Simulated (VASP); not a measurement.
TmIr: equation of state with PBE

TmIr:

```
Ir Tm
1.0
     3.35300    0.00000    0.00000
     0.00000    3.35300    0.00000
     0.00000    0.00000    3.35300
Ir Tm
1 1
Direct
  0.00000 0.00000 0.00000
  0.50000 0.50000 0.50000
```

```
Program             : VASP 6.6.1
Task                : equation of state
Functional          : PBE
Potentials or basis : VASP PAW PBE potentials, release 64 (Ir, Tm)
Cutoff              : 520 eV
k mesh              : 8 × 8 × 8
Occupations         : fermi-dirac, width 0.05 eV
Spin                : collinear spin, ferromagnetic start
Starting moments    : [0.6, 2.0] μB
```

```json
{
 "Equilibrium volume": "19.61 Å³/atom",
 "Bulk modulus": "115 GPa",
 "Pressure derivative of the bulk modulus": "4.9"
}
```

Energy against volume, from the lowest point:
```csv
volume (Å³/atom),energy (meV/atom)
17.717,79.61
18.094,48.99
18.471,26.53
18.848,11.39
19.225,2.79
19.602,0.00
19.979,2.42
```

All runs of the series together: 19 min on 1 thread of AMD EPYC 9R45 (Zen 5), on a shared host.

Caveat: the magnetic or orbital state may not be the lowest; without U or exact exchange the f levels are misplaced, which can shift volumes. PBE usually gives volumes a little too large and moduli too small.
